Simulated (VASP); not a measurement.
# DyPaO4 (P4/mmm) in VASP: relaxation of shape and atoms at fixed volume with LDA+U

Aim: the relaxation of shape and atoms at fixed volume of DyPaO4 with LDA+U.

Program: VASP 6.6.1. These are calculated values, not measurements. Logs are shortened: lines on timing, memory, paths and dates and some standing lists are left out, and cuts for length are marked.

### 1 The structure

The structure is tetragonal, space group P4/mmm (No. 123). Conventional cell: a = 3.752 Å, b = 3.752 Å, c = 5.326 Å, α = 90.00°, β = 90.00°, γ = 90.00°. Around Dy (site symmetry 4/mmm) lie 8 O at 2.34 Å. Around O (site symmetry 2mm) lie 2 Pa at 2.27 Å and 2 Dy at 2.34 Å and 1 O at 2.54 Å. Around Pa (site symmetry 4/mmm) lie 8 O at 2.27 Å.

The cell comes from a database or a generator and needn't be the stable form of this composition.

### 2 Relaxation of shape and atoms at fixed volume, LDA+U, collinear spin, twin_end start

File INCAR:

```
PREC     = Accurate       # precision mode
ENCUT    = 600            # plane-wave cutoff, eV
EDIFF    = 1E-7           # SCF threshold, eV
ISMEAR   = 0              # smearing method
SIGMA    = 0.05           # smearing width, eV
LREAL    = False          # projectors in reciprocal space
LASPH    = True           # aspherical terms in the spheres
NELM     = 150            # most SCF steps
ALGO     = Normal         # electronic algorithm
ISIF     = 4              # what is computed and relaxed
LWAVE    = False          # write WAVECAR
LCHARG   = False          # write CHGCAR
ISPIN    = 2              # spin polarisation
MAGMOM   = 5.37 0.02 0.02 0.02 0.02 0 # initial moments
LORBIT   = 11             # projections on sites
LMAXMIX  = 6              # l up to which the mixer works
LDAU     = True           # DFT+U
LDAUTYPE = 2            
LDAUL    = 3 -1 -1        # shell
LDAUU    = 2 0 0          # U, eV
LDAUJ    = 0 0 0        
LDAUPRINT= 1            
GGA      = CA             # functional
IBRION   = 2              # ionic algorithm
NSW      = 60             # ionic steps
EDIFFG   = -0.04          # ionic threshold
```

File KPOINTS:

```
Automatic mesh
0
Gamma
  6 6 4
```

File POSCAR:

```
DyPaO4
1.0
    3.7516617863      0.0000000000      0.0000000000
    0.0000000000      3.7516617863      0.0000000000
    0.0000000000      0.0000000000      5.3257736079
Dy O Pa
1 4 1
Direct
    0.0000000000      0.0000000000      0.0000000000
    0.5000000000      0.0000000000      0.7384333956
    0.0000000000      0.5000000000      0.2615666044
    0.5000000000      0.0000000000      0.2615666044
    0.0000000000      0.5000000000      0.7384333956
    0.5000000000      0.5000000000      0.5000000000
```

Potentials or basis: VASP PAW PBE potentials, release 64 (Dy, O, Pa).

The run is started by

```bash
cat potpaw_PBE.64/Dy/POTCAR potpaw_PBE.64/O/POTCAR potpaw_PBE.64/Pa/POTCAR > POTCAR
mpirun -np 1 vasp_std > vasp.out
```

OUTCAR:

```text
PREC = Accurate
   ENCUT = 600
   EDIFF = 1E-7
   ISMEAR = 0
   LREAL = False
   LASPH = True
   NELM = 150
   ISIF = 4
   ISPIN = 2
   LORBIT = 11
   GGA = CA
   IBRION = 2
   NSW = 60
   EDIFFG = -0.04

 ion  position               nearest neighbor table
   1  0.000  0.000  0.000-   2 2.34   3 2.34   4 2.34   5 2.34   3 2.34   5 2.34   2 2.34   4 2.34

   2  0.500  0.000  0.738-   6 2.27   6 2.27   1 2.34   1 2.34
   3  0.000  0.500  0.262-   6 2.27   6 2.27   1 2.34   1 2.34
   4  0.500  0.000  0.262-   6 2.27   6 2.27   1 2.34   1 2.34
   5  0.000  0.500  0.738-   6 2.27   6 2.27   1 2.34   1 2.34
   6  0.500  0.500  0.500-   2 2.27   3 2.27   4 2.27   5 2.27   2 2.27   4 2.27   3 2.27   5 2.27

  LATTYP: Found a simple tetragonal cell.
 ALAT       =     3.7516617863
 C/A-ratio  =     1.4195772197

  Lattice vectors:

 A1 = (   3.7516617863,   0.0000000000,   0.0000000000)
 A2 = (   0.0000000000,   3.7516617863,   0.0000000000)
 A3 = (   0.0000000000,   0.0000000000,   5.3257736079)

Analysis of symmetry for initial positions (statically):
=====================================================================
 Subroutine PRICEL returns:
 Original cell was already a primitive cell.

 Routine SETGRP: Setting up the symmetry group for a
 simple tetragonal supercell.

 Subroutine GETGRP returns: Found 16 space group operations
 (whereof 16 operations were pure point group operations)
 out of a pool of 16 trial point group operations.

The static configuration has the point symmetry D_4h.

Analysis of symmetry for dynamics (positions and initial velocities):
=====================================================================
 Subroutine PRICEL returns:
 Original cell was already a primitive cell.

 Routine SETGRP: Setting up the symmetry group for a
 simple tetragonal supercell.

 Subroutine GETGRP returns: Found 16 space group operations
 (whereof 16 operations were pure point group operations)
 out of a pool of 16 trial point group operations.

The dynamic configuration has the point symmetry D_4h.

Analysis of structural, dynamic, and magnetic symmetry:
=====================================================================
 Subroutine PRICEL returns:
 Original cell was already a primitive cell.

 Routine SETGRP: Setting up the symmetry group for a
 simple tetragonal supercell.

 Subroutine GETGRP returns: Found 16 space group operations
 (whereof 16 operations were pure point group operations)
 out of a pool of 16 trial point group operations.

The overall configuration has the point symmetry D_4h.

 Subroutine INISYM returns: Found 16 space group operations
[... 208 lines left out ...]
  0.0000 -0.0000 -0.0000 -0.0000  1.0005 -0.0000 -0.0002
 -0.0000  0.0000  0.0000 -0.0000 -0.0000  1.0215 -0.0000
  0.0000  0.0000 -0.0000  0.0000 -0.0002 -0.0000  0.9996

spin component  2

  0.3605 -0.0000 -0.4675  0.0000  0.0000  0.0000  0.0000
 -0.0000  0.0132 -0.0000  0.0000 -0.0000 -0.0000 -0.0000
 -0.4675 -0.0000  0.6448 -0.0000  0.0000  0.0000 -0.0000
  0.0000  0.0000 -0.0000  0.0176 -0.0000  0.0000 -0.0000
  0.0000 -0.0000  0.0000 -0.0000  0.6448  0.0000  0.4675
  0.0000 -0.0000  0.0000  0.0000  0.0000  0.0826 -0.0000
  0.0000 -0.0000 -0.0000 -0.0000  0.4675 -0.0000  0.3605

 occupancies and eigenvectors

  o =  0.0132  v =  0.0000  0.0000  0.0000  0.0000  0.0000  0.0000  0.0000  0.0000  1.0000  0.0000 -0.0000  0.0000 -0.0000 -0.0000      0.0000  0.0000  0.0000  0.0000  0.0000  0.0000  0.0000  0.0000  0.0000  0.0000  0.0000  0.0000  0.0000  0.0000
  o =  0.0141  v =  0.0000  0.0000  0.0000  0.0000  0.0000  0.0000  0.0000 -0.8034  0.0000 -0.5954  0.0000  0.0000  0.0000  0.0000      0.0000  0.0000  0.0000  0.0000  0.0000  0.0000  0.0000  0.0000  0.0000  0.0000  0.0000  0.0000  0.0000  0.0000
  o =  0.0141  v =  0.0000  0.0000  0.0000  0.0000  0.0000  0.0000  0.0000  0.0000  0.0000 -0.0000 -0.0000 -0.5954 -0.0000  0.8034      0.0000  0.0000  0.0000  0.0000  0.0000  0.0000  0.0000  0.0000  0.0000  0.0000  0.0000  0.0000  0.0000  0.0000
  o =  0.0176  v =  0.0000  0.0000  0.0000  0.0000  0.0000  0.0000  0.0000  0.0000 -0.0000 -0.0000 -1.0000  0.0000  0.0000 -0.0000      0.0000  0.0000  0.0000  0.0000  0.0000  0.0000  0.0000  0.0000  0.0000  0.0000  0.0000  0.0000  0.0000  0.0000
  o =  0.0826  v =  0.0000  0.0000  0.0000  0.0000  0.0000  0.0000  0.0000  0.0000 -0.0000  0.0000  0.0000 -0.0000  1.0000  0.0000      0.0000  0.0000  0.0000  0.0000  0.0000  0.0000  0.0000  0.0000  0.0000  0.0000  0.0000  0.0000  0.0000  0.0000
  o =  0.9913  v =  0.0000  0.0000  0.0000  0.0000  0.0000  0.0000  0.0000  0.0000 -0.0000  0.0000  0.0000  0.8034 -0.0000  0.5954      0.0000  0.0000  0.0000  0.0000  0.0000  0.0000  0.0000  0.0000  0.0000  0.0000  0.0000  0.0000  0.0000  0.0000
  o =  0.9913  v =  0.0000  0.0000  0.0000  0.0000  0.0000  0.0000  0.0000  0.5954  0.0000 -0.8034  0.0000  0.0000  0.0000  0.0000      0.0000  0.0000  0.0000  0.0000  0.0000  0.0000  0.0000  0.0000  0.0000  0.0000  0.0000  0.0000  0.0000  0.0000
  o =  0.9995  v = -0.0000  0.0000  0.0000  0.0000  0.1610 -0.0000  0.9870  0.0000  0.0000  0.0000  0.0000  0.0000  0.0000  0.0000      0.0000  0.0000  0.0000  0.0000  0.0000  0.0000  0.0000  0.0000  0.0000  0.0000  0.0000  0.0000  0.0000  0.0000
  o =  0.9995  v =  0.9870 -0.0000 -0.1610 -0.0000  0.0000  0.0000  0.0000  0.0000  0.0000  0.0000  0.0000  0.0000  0.0000  0.0000      0.0000  0.0000  0.0000  0.0000  0.0000  0.0000  0.0000  0.0000  0.0000  0.0000  0.0000  0.0000  0.0000  0.0000
  o =  1.0001  v =  0.0000  1.0000  0.0000 -0.0000  0.0000  0.0000 -0.0000  0.0000  0.0000  0.0000  0.0000  0.0000  0.0000  0.0000      0.0000  0.0000  0.0000  0.0000  0.0000  0.0000  0.0000  0.0000  0.0000  0.0000  0.0000  0.0000  0.0000  0.0000
  o =  1.0005  v =  0.1610 -0.0000  0.9870  0.0000 -0.0000 -0.0000  0.0000  0.0000  0.0000  0.0000  0.0000  0.0000  0.0000  0.0000      0.0000  0.0000  0.0000  0.0000  0.0000  0.0000  0.0000  0.0000  0.0000  0.0000  0.0000  0.0000  0.0000  0.0000
  o =  1.0005  v = -0.0000  0.0000 -0.0000 -0.0000 -0.9870 -0.0000  0.1610  0.0000  0.0000  0.0000  0.0000  0.0000  0.0000  0.0000      0.0000  0.0000  0.0000  0.0000  0.0000  0.0000  0.0000  0.0000  0.0000  0.0000  0.0000  0.0000  0.0000  0.0000
  o =  1.0009  v =  0.0000  0.0000 -0.0000  1.0000 -0.0000  0.0000 -0.0000  0.0000  0.0000  0.0000  0.0000  0.0000  0.0000  0.0000      0.0000  0.0000  0.0000  0.0000  0.0000  0.0000  0.0000  0.0000  0.0000  0.0000  0.0000  0.0000  0.0000  0.0000
  o =  1.0215  v = -0.0000 -0.0000 -0.0000 -0.0000 -0.0000  1.0000 -0.0000  0.0000  0.0000  0.0000  0.0000  0.0000  0.0000  0.0000      0.0000  0.0000  0.0000  0.0000  0.0000  0.0000  0.0000  0.0000  0.0000  0.0000  0.0000  0.0000  0.0000  0.0000

--------------------------------------- Ionic step        2  -------------------------------------------

 number of electron      57.0000000 magnetization       5.0000001

 Free energy of the ion-electron system (eV)
  ---------------------------------------------------
  ext. energy  EPLUGINS =         0.00000000
  ---------------------------------------------------
  free energy    TOTEN  =       -63.88168495 eV

  energy without entropy =      -63.88168495  energy(sigma->0) =      -63.88168495

 E-fermi :   6.3534     XC(G=0): -12.2201

 val. band max:        6.0222682221   @ k =   0.0000   0.0000   0.5000
 cond. band min:       7.4311500204   @ k =   0.5000   0.0000   0.5000
 fundamental gap:      1.4088817983
 Fermi energy:         6.3533722355

 spin component 1

 k-point     1 :       0.0000    0.0000    0.0000
  band No.  band energies     occupation
      1     -39.6661      1.00000
      2     -34.8147      1.00000
      3     -16.3695      1.00000
      4     -15.5635      1.00000
      5     -15.5635      1.00000
      6     -13.3698      1.00000
[... 1913 lines left out ...]
     36       9.2036      0.00000
     37       9.4487      0.00000

 [... further k-points ...]

------------------------ aborting loop because EDIFF is reached ----------------------------------------

  FORCE on cell =-STRESS in cart. coord.  units (eV):
  Direction    XX          YY          ZZ          XY          YZ          ZX
  --------------------------------------------------------------------------------------
  -------------------------------------------------------------------------------------
  Total       -0.6116519     -0.6116519     -0.7882720      0.0000000      0.0000000     -0.0000000
  in kB      -13.0732892    -13.0732892    -16.8483217      0.0000000      0.0000000     -0.0000000
  external PRESSURE =     -14.3316334 kB  Pullay stress =       0.0000000 kB

 VOLUME and BASIS-vectors are now :
 -----------------------------------------------------------------------------
  energy-cutoff  :      600.00
  volume of cell :       74.96
      direct lattice vectors                 reciprocal lattice vectors
     3.755973891  0.000000000 -0.000000000     0.266242532  0.000000000  0.000000000
     0.000000000  3.755973891 -0.000000000     0.000000000  0.266242532  0.000000000
    -0.000000000 -0.000000000  5.313551951     0.000000000  0.000000000  0.188198028

 POSITION                                       TOTAL-FORCE (eV/Angst)
 -----------------------------------------------------------------------------------
     -0.00000      3.75597      5.31355         0.000000      0.000000     -0.000000
      1.87799      3.75597      3.93543         0.000000      0.000000     -0.014070
     -0.00000      1.87799      1.37813        -0.000000     -0.000000      0.014070
      1.87799     -0.00000      1.37813        -0.000000     -0.000000      0.014070
      3.75597      1.87799      3.93543         0.000000      0.000000     -0.014070
      1.87799      1.87799      2.65678         0.000000      0.000000     -0.000000
 -----------------------------------------------------------------------------------
    total drift:                                0.000000      0.000000      0.000000

  FREE ENERGIE OF THE ION-ELECTRON SYSTEM (eV)
  ---------------------------------------------------
  free  energy   TOTEN  =       -63.8816849501 eV

  energy  without entropy=      -63.8816849501  energy(sigma->0) =      -63.88168495

 reached required accuracy - stopping structural energy minimisation

 total charge

# of ion       s       p       d       f       tot
--------------------------------------------------
    1        2.084   5.887   0.578   9.132  17.682
    2        1.554   3.482   0.000   0.000   5.037
    3        1.554   3.482   0.000   0.000   5.037
    4        1.554   3.482   0.000   0.000   5.037
    5        1.554   3.482   0.000   0.000   5.037
    6        2.176   6.130   1.273   1.436  11.015
--------------------------------------------------
tot         10.478  25.946   1.851  10.569  48.844

 magnetization (x)

# of ion       s       p       d       f       tot
--------------------------------------------------
    1        0.003  -0.050   0.019   4.896   4.868
    2        0.000   0.012   0.000   0.000   0.013
    3        0.000   0.012   0.000   0.000   0.013
    4        0.000   0.012   0.000   0.000   0.013
    5        0.000   0.012   0.000   0.000   0.013
    6        0.000   0.001  -0.001  -0.003  -0.003
--------------------------------------------------
tot          0.004   0.001   0.018   4.893   4.916
```

Wall time 38 min (1 thread of Intel Xeon Platinum 8259CL at 2.50GHz (Skylake/Cascade Lake), shared host); peak memory 0.33 GiB.

Results:

```yaml
Free_energy: -63.8817 eV
Energy_gained_by_relaxing: 1.0 meV/atom
Ionic_steps: 2
Pressure_after_relaxing: -1.4 GPa
Largest_force_after_relaxing: 0.014 eV/Å
Band_gap_on_the_k_mesh: 1.41 eV, indirect (least direct gap 1.59 eV)
Net_moment: 5.00 μB per cell
Site_moments: Dy +4.87; O +0.01; Pa -0.00 μB
Valence_electrons_inside_the_program's_atomic_spheres: Dy 17.68; O 5.04; Pa 11.02
```

Forces in eV/Å, atoms in the order of the input:
```
Dy   0.000  0.000  0.000
O    0.000  0.000 -0.014
O    0.000  0.000  0.014
O    0.000  0.000  0.014
O    0.000  0.000 -0.014
Pa   0.000  0.000  0.000
```

Step by step:
```
step  energy change (eV)  largest force (eV/Å)  pressure (GPa)  volume (Å³)
   1              0.0000                0.2435           -0.94        74.96
   2             -0.0061                0.0141           -1.43        74.96
```

Final structure:
```
Dy O Pa
1.0
     3.75597    0.00000    0.00000
     0.00000    3.75597    0.00000
     0.00000    0.00000    5.31355
Dy O Pa
1 4 1
Direct
  0.00000 0.00000 0.00000
  0.50000 0.00000 0.74064
  0.00000 0.50000 0.25936
  0.50000 0.00000 0.25936
  0.00000 0.50000 0.74064
  0.50000 0.50000 0.50000
```

Levels at points of the mesh, in eV from the valence-band top:
Spin up:
```
           k point  band 27  band 28  band 29  band 30  band 31  band 32  band 33  band 34  band 35  band 36
(0.00, 0.00, 0.00)    -2.26    -1.94    -1.92    -1.92    -1.64     2.09     2.75     2.75     3.34     3.34
(0.50, 0.00, 0.00)    -2.67    -2.66    -2.32    -1.46    -1.45     1.89     2.34     2.62     2.73     2.92
(0.50, 0.50, 0.00)    -2.26    -2.26    -1.91    -1.84    -0.73     2.24     2.24     2.36     2.70     2.70
(0.00, 0.00, 0.50)    -3.36    -1.93    -1.93    -1.29    -1.29     2.01     2.61     2.61     3.05     3.38
(0.50, 0.00, 0.50)    -3.11    -2.23    -2.02    -1.98    -1.80     2.09     2.39     2.59     2.77     3.10
(0.50, 0.50, 0.50)    -2.67    -2.60    -2.60    -1.71    -0.98     1.64     2.25     2.25     2.83     2.83
```
Spin down:
```csv
k point,band 23,band 24,band 25,band 26,band 27,band 28,band 29,band 30
"(0.00, 0.00, 0.00)",-2.16,-2.01,-0.20,-0.20,1.66,1.72,1.72,1.79
"(0.50, 0.00, 0.00)",-1.55,-1.43,-0.43,-0.23,1.63,1.70,1.70,1.91
"(0.50, 0.50, 0.00)",-1.83,-1.34,-0.39,-0.39,1.57,1.57,1.86,1.95
"(0.00, 0.00, 0.50)",-1.85,-1.85,0.00,0.00,1.59,1.71,1.71,1.92
"(0.50, 0.00, 0.50)",-2.14,-2.00,-0.44,-0.19,1.41,1.63,1.71,1.97
"(0.50, 0.50, 0.50)",-1.62,-1.56,-0.39,-0.39,1.66,1.71,1.71,1.81
```

Eigenvalues of the final occupation matrices:
| site | spin | trace | eigenvalues |
| --- | --- | --- | --- |
| site 1 f | 1 | 7.02 | 1.00 1.00 1.00 1.00 1.00 1.00 1.02 |
| site 1 f | 2 | 2.12 | 0.01 0.01 0.01 0.02 0.08 0.99 0.99 |

Caveat: the magnetic or orbital state may not be the lowest; the PAW data sets were made with another functional, which shifts forces and pressure a little; spin-orbit coupling is left out, which moves the levels of the heavy elements.
